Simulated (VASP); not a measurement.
Set up this calculation in VASP 6.6.1, as the native input.

* Task: single point
* Functional: PBE
* Potentials or basis: VASP PAW PBE potentials, release 64 (Au, In_d)
* Cutoff: 520 eV
* k mesh: 3 × 2 × 3
* Occupations: fermi-dirac, width 0.1 eV
* Spin: no spin polarisation
* Dipole correction: no
* Further INCAR settings: LREAL = Auto; ALGO = Fast; EDIFF = 1e-06; NBANDS = 98

The structure of InAu4 (a cell with a defect) lies in POSCAR:

```
InAu4
1.0
    5.8804170000      0.0000000000      0.0000000000
    0.0000000000      9.5185740000      0.0000000000
    0.0000000000      0.0000000000      5.1824680000
Au In
12 3
Direct
    0.0001499894      0.2500432313      0.6719667155
    0.5001723517      0.0078866855      0.3446220990
    0.2558372986      0.0079872258      0.8341147500
    0.7445257709      0.0080020390      0.8341880741
    0.7417249491      0.2500537370      0.1665233630
    0.2586257063      0.2500522662      0.1663248090
    0.0001180188      0.7500574141      0.6565204069
    0.5001422518      0.4922275122      0.3445522481
    0.2557986959      0.4921156257      0.8340734569
    0.7444917597      0.4920831629      0.8341207317
    0.7534287109      0.7500387138      0.1582506636
    0.2468722881      0.7500511106      0.1582406298
    0.0001894423      0.0046309458      0.3348176969
    0.0001663147      0.4954673883      0.3348024532
    0.5001478637      0.7500507954      0.6599733949
```

One way to write it, as run:

INCAR

```
ALGO = Fast ; EDIFF = 1E-6
ENCUT = 520 ; GGA = PE
ISIF = 2 ; ISMEAR = -1
LASPH = True ; LCHARG = False
LREAL = Auto ; LWAVE = False
NBANDS = 98 ; NELM = 100
PREC = Accurate ; SIGMA = 0.1
```

KPOINTS

```
k-points
0
Gamma
  3 2 3
```

Potentials or basis: VASP PAW PBE potentials, release 64 (Au, In_d).

Command:

```console
$ cat potpaw_PBE.64/Au/POTCAR potpaw_PBE.64/In_d/POTCAR > POTCAR
$ mpirun -np 1 vasp_std > vasp.out
```

It gave:

| Property | Result |
| --- | --- |
| Pressure | 0.9 GPa |
| Largest force | 0.023 eV/Å |
| Band gap on the k mesh | none (metal or under the smearing width) |

Caveat: the k mesh is coarse (spacing up to 0.40 Å⁻¹), so the values aren't converged.

Wall time 5.4 min on 1 thread of Intel(R) Xeon(R) 6975P-C (Granite Rapids), with other jobs on the host, peak memory 0.46 GiB.
